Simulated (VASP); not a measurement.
SbAs, 2 atoms in the cell. Symmetry: R3m, No. 160, trigonal system. Conventional cell: a = 4.065 Å, b = 4.065 Å, c = 11.150 Å, α = 90.00°, β = 90.00°, γ = 120.00°. Around Sb (site symmetry 3m) lie 3 As at 2.73 Å. As (site symmetry 3m) has 3 Sb at 2.73 Å as nearest neighbours. The cell is a database's computed one.

- Program: VASP 6.6.1
- Task: relaxation of cell and atoms
- Functional: optB86b-vdW
- Potentials or basis: VASP PAW PBE potentials, release 64 (Sb, As)
- Cutoff: 600 eV
- k mesh: 12 × 12 × 10
- Occupations: gaussian, width 0.03 eV
- Spin: no spin polarisation
- Further INCAR settings: ALGO = Normal; EDIFF = 1e-06; IBRION = 2; EDIFFG = -0.01; NSW = 90; ISIF = 3

Potentials or basis: VASP PAW PBE potentials, release 64 (Sb, As).

Run with:

```sh
$ cat potpaw_PBE.64/Sb/POTCAR potpaw_PBE.64/As/POTCAR > POTCAR
$ mpirun -np 1 vasp_std > vasp.out
```

Hardware: 1 thread of Intel(R) Xeon(R) 6975P-C (Granite Rapids) (shared host).

Task: Estimate the wall time of this run.

Result: It took 9.8 min on 1 thread of Intel(R) Xeon(R) 6975P-C (Granite Rapids), with other jobs on the host, peak memory 0.71 GiB. Counts: scf iterations 52, k points 391, ion steps 9.
